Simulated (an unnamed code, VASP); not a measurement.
# Cross-check of Cr2CoO4 (Cochromite) between VASP and the unnamed code, part 2 of 2

One calculation is typed for both programs; each brings its own data sets and cutoff. How far apart do they land? The cell is taken from a series of VASP runs on this material, whose earlier steps may have relaxed, scaled or displaced it; both programs get it as it stands.

VASP 6.6.1 and the unnamed code.

So far. Step 2 (VASP: single point, PBE, DFT+U): The run ends at a pressure of 8.99 GPa, with forces up to 0.29 eV/Å.

In doubt: warnings of the run leave room for a lower electronic state, so energies may not be the lowest and differences between runs may mislead.

## 3. The unnamed code: single point, PBE, DFT+U

Level of this step: the unnamed code beside VASP: Kohn-Sham DFT, plane waves, PBE, DFT+U (unnamed code).

The unnamed code runs on its default PAW (the set named soft_2) files.

The same cell, functional, mesh and smearing now go to the unnamed code, which takes its cutoff from its data sets.

The input, input.yaml:

```yaml
crystal:
  lattice:
    - [0.0, 4.1673, 4.1673]
    - [4.1673, 0.0, 4.1673]
    - [4.1673, 4.1673, 0.0]
  atoms:
    - { symbol: Cr, position: [0.125, 0.125, 0.125], spin: 3.0 }
    - { symbol: Cr, position: [0.625, 0.125, 0.125], spin: 3.0 }
    - { symbol: Cr, position: [0.125, 0.125, 0.625], spin: -3.0 }
    - { symbol: Cr, position: [0.125, 0.625, 0.125], spin: -3.0 }
    - { symbol: Co, position: [0.75, 0.75, 0.75], spin: 3.0 }
    - { symbol: Co, position: [0.5, 0.5, 0.5], spin: 3.0 }
    - { symbol: O, position: [0.886, 0.886, 0.886] }
    - { symbol: O, position: [0.908, 0.364, 0.364] }
    - { symbol: O, position: [0.886, 0.886, 0.342] }
    - { symbol: O, position: [0.364, 0.908, 0.364] }
    - { symbol: O, position: [0.342, 0.886, 0.886] }
    - { symbol: O, position: [0.364, 0.364, 0.364] }
    - { symbol: O, position: [0.886, 0.342, 0.886] }
    - { symbol: O, position: [0.364, 0.364, 0.908] }
hamiltonian:
  xc: pbe
  pseudopotentials: { kind: paw }
  hubbard:
    sites:
      - { species: Cr, l: d, u_eff: 3.5 }
      - { species: Co, l: d, u_eff: 3.5 }
magnetization:
  spin_polarized: true
kpoints:
  mp_grid: { grid: [6, 6, 6] }
scf:
  occupations: { method: fermi_dirac, width: 0.05 }
  n_extra_bands: 18
output:
  forces: true
  stress: true
  eigenvalues: true
```

Launch:

```console
> dft run input.yaml --threads 4 --pin off --max-ram 9216MiB --backend cpu --events-out ev --progress --plain --runs-dir out
```

Numbers of over 12 decimals in the logs are rounded to 6 here.

Output:

```text
Warning: the band count 87 (scf.n_extra_bands) hosts the net moment |M| = 6.0000 μB (N_el = 138) but caps the reachable moment at 2·n_bands − N_el = 36.0000 μB, below the 94 bands that the automatic rule leaves for it — a moment growing past the seed, or the majority channel's smearing tail, pins there with fewer empty majority states than that count leaves; raise or omit scf.n_extra_bands unless the cap is intended
Cr: projections on atomic orbitals take those of the free atom [Ne] 3s2 3p6 3d5 4s1, of charge +0.00 (hamiltonian.pseudopotentials.projection_atoms); the dataset's partial waves leave at most 7.0e-7 of an orbital's norm unspanned inside its sphere
Co: projections on atomic orbitals take those of the free atom [Ne] 3s2 3p6 3d7 4s2, of charge +0.00 (hamiltonian.pseudopotentials.projection_atoms); the dataset's partial waves leave at most 1.4e-6 of an orbital's norm unspanned inside its sphere
O: projections on atomic orbitals take those of the free atom [He] 2s2 2p4, of charge +0.00 (hamiltonian.pseudopotentials.projection_atoms); the dataset's partial waves leave at most 1.9e-8 of an orbital's norm unspanned inside its sphere
scf.n_extra_bands = 18 over 69 filled bands (N_el = 138.0): the run solves 87 bands
Engine: dft, aarch64-unknown-linux-gnu
Pseudopotentials: kind: paw
Pseudopotential: Cr, paw, valence charge 14, recommended cutoff 420 eV (normal), Cr.paw
Pseudopotential: Co, paw, valence charge 17, recommended cutoff 420 eV (normal), Co.paw
Pseudopotential: O, paw, valence charge 6, recommended cutoff 420 eV (normal), O.paw
Functional definition: PBE
  parameter kappa = 0.804
  parameter beta = 0.066725
  exchange = pbe_x(kappa = kappa, mu = beta*pi^2/3)
  correlation = pbe_c(beta = beta)
Crystal: 14 atoms, lattice volume = 144.742 Å³
Basis set: ecut = 420 eV, 2741 PW (Γ), exchange–correlation on 80×80×80 points (8 copies of the dense FFT grid, shifted against one another)
Bands: 87, of which v1, the nominal top of the filled ones, is band 69 counted from 1 (68 counted from 0)
Symmetry: 8 space group operations
Space group: Imma (ITA 74), of the structure as read, at distance tolerance 5.3e-5 Å
Magnetic group: BNS 74.554 (UNI 652), of the structure as read, at distance tolerance 5.3e-5 Å
k-points: 46 of 216
Non-local potential: Cr, projectors of the file, l = 0: 3, l = 1: 2, l = 2: 3, l = 3: 1
Non-local potential: Co, projectors of the file, l = 0: 3, l = 1: 2, l = 2: 3, l = 3: 1
Non-local potential: O, projectors of the file, l = 0: 2, l = 1: 2, l = 2: 1
PAW form: soft (Blöchl's): semilocal exchange-correlation on the pseudo side does not see the compensation charge
PAW one-centre angular grid: Cr, 590 points (default); XC on 64 Gauss nodes
PAW one-centre angular grid: Co, 590 points (default); XC on 64 Gauss nodes
PAW one-centre angular grid: O, 110 points (default); XC on 64 Gauss nodes
Initial density: superposition of atomic densities (chi_scale 0.1, normalization cell, long waves kept (reshape's long-wave potential 0.01 eV rms))
Starting moments: Σ|m| = 18 μB on 6 of 14 sites
Initial wavefunctions: pseudopotential atomic-orbital guess
Functional: x = pbe(κ = 0.804, μ = 0.219515), c = pbe(β = 0.066725)
SCF iter   1: F=—  HF=-28296.398052 eV  |F-HF|=—  |Δ(HF+E_count)|=         —  Δρ=3.36e-1 (↑9.71e-2 ↓3.36e-1)  dr2=2.19e2  dr2_m=3.16e1  M=0.987 μB ∫|m|=9.839 μB  β_m=0.30  ethr=3.10e-3  ⟨swp⟩=5.3  Hψ=23879  notcnv=0  defer=108
preconditioner: auto → Kerker (q_TF=auto, 2.707 Å⁻¹)  [metal: Δε(μ)=0.003 eV  Ē_g=10.053 eV  σ=0.050 eV  W_gap=0.01  n_scr=58 (ndim 8)  ℏωp=29.3 eV  f_vac=0.000  D(μ)=15.11/eV (n_scr^D=180)]
spin=Collinear: Kerker preconditioning applied to the charge; magnetization (m = ρ↑ − ρ↓) channel mixes plain (no charge-response kernel on spin).
SCF iter   2: F=—  HF=-28299.092856 eV  |F-HF|=—  |Δ(HF+E_count)|=    2.69e0  Δρ=3.03e-1 (↑1.01e-1 ↓3.03e-1)  dr2=1.82e2  dr2_m=2.07e1  M=7.110 μB ∫|m|=23.552 μB  β_m=1.00  ethr=3.10e-3  ⟨swp⟩=4.0  Hψ=18427  notcnv=0  defer=827
SCF iter   3: F=—  HF=-28286.109548 eV  |F-HF|=—  |Δ(HF+E_count)|=    1.30e1  Δρ=8.63e-2 (↑8.63e-2 ↓3.95e-2)  dr2=8.60e0  dr2_m=3.22e0  M=6.042 μB ∫|m|=20.375 μB  β_m=0.30  ethr=3.10e-3  ⟨swp⟩=3.0  Hψ=17156  notcnv=0  defer=593
SCF iter   4: F=—  HF=-28290.013007 eV  |F-HF|=—  |Δ(HF+E_count)|=    3.90e0  Δρ=1.01e-1 (↑4.71e-2 ↓1.01e-1)  dr2=4.59e0  dr2_m=6.88e0  M=6.000 μB ∫|m|=18.323 μB  β_m=0.30  ethr=3.10e-3  ⟨swp⟩=2.5  Hψ=16963  notcnv=0  defer=367
SCF iter   5: F=—  HF=-28292.887982 eV  |F-HF|=—  |Δ(HF+E_count)|=    2.87e0  Δρ=5.04e-2 (↑5.04e-2 ↓2.71e-2)  dr2=1.10e0  dr2_m=1.78e0  M=6.000 μB ∫|m|=19.008 μB  β_m=1.00  ethr=3.10e-3  ⟨swp⟩=2.5  Hψ=16386  notcnv=0  defer=709
SCF iter   6: F=—  HF=-28294.937300 eV  |F-HF|=—  |Δ(HF+E_count)|=    2.05e0  Δρ=1.18e-2 (↑1.18e-2 ↓7.87e-3)  dr2=3.14e-1  dr2_m=2.35e-2  M=6.000 μB ∫|m|=18.718 μB  β_m=0.30  ethr=7.98e-4  ⟨swp⟩=2.0  Hψ=16201  notcnv=0  defer=945
SCF iter   7: F=—  HF=-28295.641911 eV  |F-HF|=—  |Δ(HF+E_count)|=   7.05e-1  Δρ=8.13e-3 (↑4.29e-3 ↓8.13e-3)  dr2=7.10e-2  dr2_m=3.60e-2  M=6.000 μB ∫|m|=18.546 μB  β_m=0.30  ethr=2.28e-4  ⟨swp⟩=2.6  Hψ=15349  notcnv=0  defer=944
Mixer restart at iter 7: flushing history
[...]
SCF 1 converged in 19 iterations: F = -28296.512823 eV  dr2 = 1.61e-8
  greatest PAW one-centre occupation: 1.003 electrons in one spin orbital (limit 2), on the Co atom at site 5 (counted from 0), in its partial waves of l = 1
Symmetry: 4 space group operations
k-points: 68 of 216
Initial density: read from a saved state, or passed on in memory by an earlier SCF of this step, an earlier step, the calling program or the single point that the run made first
Starting moments: Σ|m| = 18 μB on 6 of 14 sites; this step starts from the density that it was given
Initial wavefunctions: those read from a saved state, or passed on in memory by an earlier step or the calling program
iter 1 solved again at ethr=1.17e-11 eV; its pass at ethr=7.25e-7 eV (dr2=1.61e-8 eV) is discarded
SCF iter   1: F=—  HF=-28296.512824 eV  |F-HF|=—  |Δ(HF+E_count)|=         —  Δρ=1.89e-6 (↑1.32e-6 ↓1.89e-6)  dr2=1.61e-8  dr2_m=9.15e-10  M=6.000 μB ∫|m|=18.035 μB  ethr=1.17e-11  ⟨swp⟩=1.0  Hψ=47187  notcnv=0
preconditioner: auto → Resta (q_TF=auto, 2.707 Å⁻¹)  ε∞=9.3  [insulator: Δε(μ)=2.468 eV  Ē_g=10.193 eV  σ=0.050 eV  W_gap=1.00  n_scr=58 (ndim 8)  ℏωp=29.3 eV  f_vac=0.034  D(μ)=0.00/eV (n_scr^D=0)  ε∞_Penn≈9.3]
spin=Collinear: Resta preconditioning applied to the charge; magnetization (m = ρ↑ − ρ↓) channel mixes plain (no charge-response kernel on spin).
SCF iter   2: F=—  HF=-28296.503615 eV  |F-HF|=—  |Δ(HF+E_count)|=   9.21e-3  Δρ=8.32e-4 (↑3.52e-4 ↓8.32e-4)  dr2=1.14e-3  dr2_m=1.08e-4  M=6.000 μB ∫|m|=18.032 μB  ethr=7.25e-7  ⟨swp⟩=1.0  Hψ=41750  notcnv=0
SCF iter   3: F=—  HF=-28296.512827 eV  |F-HF|=—  |Δ(HF+E_count)|=   9.21e-3  Δρ=1.03e-4 (↑8.56e-5 ↓1.03e-4)  dr2=4.02e-5  dr2_m=3.35e-7  M=6.000 μB ∫|m|=18.036 μB  ethr=7.25e-7  ⟨swp⟩=1.0  Hψ=24354  notcnv=0
SCF iter   4: F=—  HF=-28296.512823 eV  |F-HF|=—  |Δ(HF+E_count)|=   3.41e-6  Δρ=1.03e-5 (↑9.20e-6 ↓1.03e-5)  dr2=3.30e-7  dr2_m=6.05e-9  M=6.000 μB ∫|m|=18.035 μB  ethr=3.59e-8  ⟨swp⟩=1.0  Hψ=24208  notcnv=0
an SCF along what the orbitals of the run's state read of its open shells (or to have them read: on a GPU, or by another smearing), with 4 of the crystal's symmetry operations given up (68 k-points in place of 46), reached no lower state that the run goes on to. This is no proof of a minimum
WARN: an SCF from ferrimagnetic starting moments (-3.00, -3.00, -3.00, -3.00, 3.00, 3.00, 0.00, 0.00, 0.00, 0.00, 0.00, 0.00, 0.00, 0.00 Bohr magnetons, atom by atom) was not made, by what the run has read of turns of its moments that order reads lower: the deck asks for what bars it, or types moments that do (magnetization.spin_polarized, in the input reference, names some of the keys), or the run goes by scf.lower_state_search: light, the default, which as a rule tries one only behind a close that has lost an order of both signs, or on which an open d or half-filled 4f shell of a PAW file has lost a moment that was set nearer to Hund's than to what is left; [rest of the remark cut]
SCF converged after 19 iterations
Magnetization: 6.0000 μB (72.0000 up, 66.0000 down)
Absolute magnetization: 18.0546 μB (∫|ρ↑−ρ↓|, with the PAW one-centre terms)
Spin contamination: 5.9436 ħ² per cell (⟨S²⟩ above its minimum at these occupations)
Per-site moments (μB) at R_I (Å): [(2.476536, 0.823426), (2.476536, 0.823426), (-2.422215, 0.823426), (-2.422215, 0.823426), (2.442798, 0.809857), (2.442798, 0.809857), (0.047610, 0.809857), (0.047610, 0.809857), (0.032084, 0.809857), (0.032084, 0.809857), (0.047610, 0.809857), (0.047610, 0.809857), (0.032084, 0.809857), (0.032084, 0.809857)]
Free energy (F): -28296.512823 eV
Harris-Foulkes:  -28296.512824 eV  (|F-HF|=6.52e-9)
Internal energy: -28296.512823 eV  (E = F + TS)
E sigma→0 (E₀):  -28296.512823 eV
Fermi energy:    12.093566 eV
--- Per-component energies (eV) ---
  E_band       = -1667.075153
  E_kinetic    = 3651.852657
  E_local      = -15729.624773  (includes V_loc(G=0)·N_el)
  E_nonlocal   = 1636.978287
  E_hartree    = 6448.817388
  E_xc         = -1455.503887
  E_vxc        = -1860.658400  (∫ρ·V_xc dr)
  E_hubbard    = 8.680987  (on-site DFT+U / exact-exchange correction)
  E_vhub       = -38.435629  (the Hubbard potential's part of the band-sum identity)
  E_paw        = -9084.607035  (= ΣΔE_a)
  E_vpaw       = -2224.847419  (= ΣTr[D̂ρ^β])
  E_aug_tail   = 0.021760  (compensation charges beyond the density's cutoff)
  E_ewald      = -13773.128207
  E_smearing   = -0.000000  (= −TS)
  E_closure    = 0.000000  (closes the sum)
  Σ components = -28296.512823   (vs F -28296.512823, Δ=0.00e0)
--- Forces (eV/Å), atoms counted from 1 ---
  atom   1  Cr     0.00000000    -0.00000000     0.00000000
  atom   2  Cr     0.00000000    -0.00000000    -0.00000000
  atom   3  Cr    -0.00000000    -0.00000000     0.00000000
  atom   4  Cr    -0.00000000     0.00000000    -0.00000000
  atom   5  Co     0.04311593    -0.00000000     0.00000000
  atom   6  Co    -0.04311593     0.00000000    -0.00000000
  atom   7  O     -0.07612245     0.06471402     0.06471402
  atom   8  O      0.07612245     0.06471402     0.06471402
  atom   9  O     -0.03153360    -0.03214669     0.03214669
  atom  10  O      0.03153360    -0.03214669     0.03214669
  atom  11  O     -0.07612245    -0.06471402    -0.06471402
  atom  12  O      0.07612245    -0.06471402    -0.06471402
  atom  13  O     -0.03153360     0.03214669    -0.03214669
  atom  14  O      0.03153360     0.03214669    -0.03214669
  max |Σ_I F_I| component: 0.00e0 eV/Å
--- Stress (GPa, compression-positive) ---
        7.707198       0.000000      -0.000000
        0.000000       7.780400       0.021193
       -0.000000       0.021193       7.780400
  P = ⅓ Tr σ = 7.7560 GPa (77.560 kbar)
--- Band table (eV; the first three rows and the last of 92) ---
  k-point 0 ↑: bands = [... 65 lower, 9.8054, 9.8538, 9.9482, 10.0367, 10.3087, 10.3121, 10.3138, 14.4723, ... 14 higher]
  k-point 1 ↑: bands = [... 65 lower, 9.7202, 9.8217, 9.9222, 9.9649, 10.3146, 10.3640, 10.4367, 14.4816, ... 14 higher]
  k-point 2 ↑: bands = [... 65 lower, 9.7616, 9.8565, 9.9034, 9.9619, 10.3494, 10.4228, 10.5145, 14.3319, ... 14 higher]
  k-point 45 ↓: bands = [... 65 lower, 10.4428, 13.6285, 13.6884, 13.9315, 14.0070, 14.0986, 14.1709, 14.6428, ... 14 higher]
Occupation matrices written to <dir>
```

Wall time 2.9 min (4 threads of Arm Neoverse V1, shared host); peak memory 4.7 GiB; 11 min of CPU time.

The run ends at a pressure of 7.76 GPa, with forces up to 0.12 eV/Å.

## 4. Differences

Known differences besides the potentials themselves: U acts on the PAW sphere in VASP and on atomic orbitals in the unnamed code, so only states and trends compare; the data sets hold 138 valence electrons in the unnamed code (default PAW (the set named soft_2) files) and 114 in VASP; the cutoff is 420 eV in the unnamed code and 480 eV in VASP (PREC = Normal); site moments are counted in spheres of each program's own size. Total energies have different zeros and are not compared.

Compared:

| quantity | unnamed code | VASP | difference |
| --- | --- | --- | --- |
| pressure (GPa) | 7.76 | 8.99 | -1.23 |
| pressure without the unnamed code's Pulay correction (GPa) | 6.98 | 8.99 | -2.01 |
| gap on the k mesh (eV) | 2.468 | 2.511 | -0.043 |
| total moment (μB) | 6.00 | 6.00 | 0.00 |
| moment on Cr1 (μB) | 2.48 | 2.94 | -0.46 |
| moment on Cr2 (μB) | 2.48 | 2.94 | -0.46 |
| moment on Cr3 (μB) | -2.42 | -2.86 | +0.44 |
| moment on Cr4 (μB) | -2.42 | -2.86 | +0.44 |
| moment on Co5 (μB) | 2.44 | 2.69 | -0.25 |
| moment on Co6 (μB) | 2.44 | 2.69 | -0.25 |

Forces on 7 of the 14 atoms, those with the largest forces and the largest differences (eV/Å; atoms numbered as in POSCAR):

| atom | unnamed code x, y, z | VASP x, y, z |
| --- | --- | --- |
| O7 | -0.076, 0.065, 0.065 | -0.242, -0.115, -0.115 |
| O8 | 0.076, 0.065, 0.065 | 0.242, -0.115, -0.115 |
| O9 | -0.032, -0.032, 0.032 | 0.141, 0.143, -0.143 |
| O10 | 0.032, -0.032, 0.032 | -0.141, 0.143, -0.143 |
| O11 | -0.076, -0.065, -0.065 | -0.242, 0.115, 0.115 |
| O12 | 0.076, -0.065, -0.065 | 0.242, 0.115, 0.115 |
| O13 | -0.032, 0.032, -0.032 | 0.141, -0.143, 0.143 |

The forces differ by 132 meV/Å r.m.s., which is 111.8 % of the r.m.s. force of 0.12 eV/Å (both taken over all components). A gap on the mesh is an upper bound, since the band edges may lie between its points. The unnamed code's pressure holds a Pulay correction of 0.77 GPa; VASP's holds none.

## 5. Outcome

```yaml
r_m_s_force_difference_single_point_pbe_dft_u: 132 meV/Å
difference_in_pressure_single_point_pbe_dft_u: -1.2 GPa
difference_in_gap_on_the_k_mesh_single_point_pbe_dft_u: -0.043 eV
```

What this shows: The r.m.s. force difference is 132 meV/Å (single point, PBE, DFT+U). How closely two codes agree says nothing of how well the functional describes the real material.

[Lines on the potential files, build, host, timing and source positions are cut from VASP's logs without a mark.]

[Logs are printed without paths, hosts, clocks, repeated set-up lines and the standing remarks that a program may print on its own settings, such as how far it seeks lower states.]

[Hosts, paths, dates, database ids (printed as entryN), source tags and the programs' standing remarks are cut or masked in the printed files.]
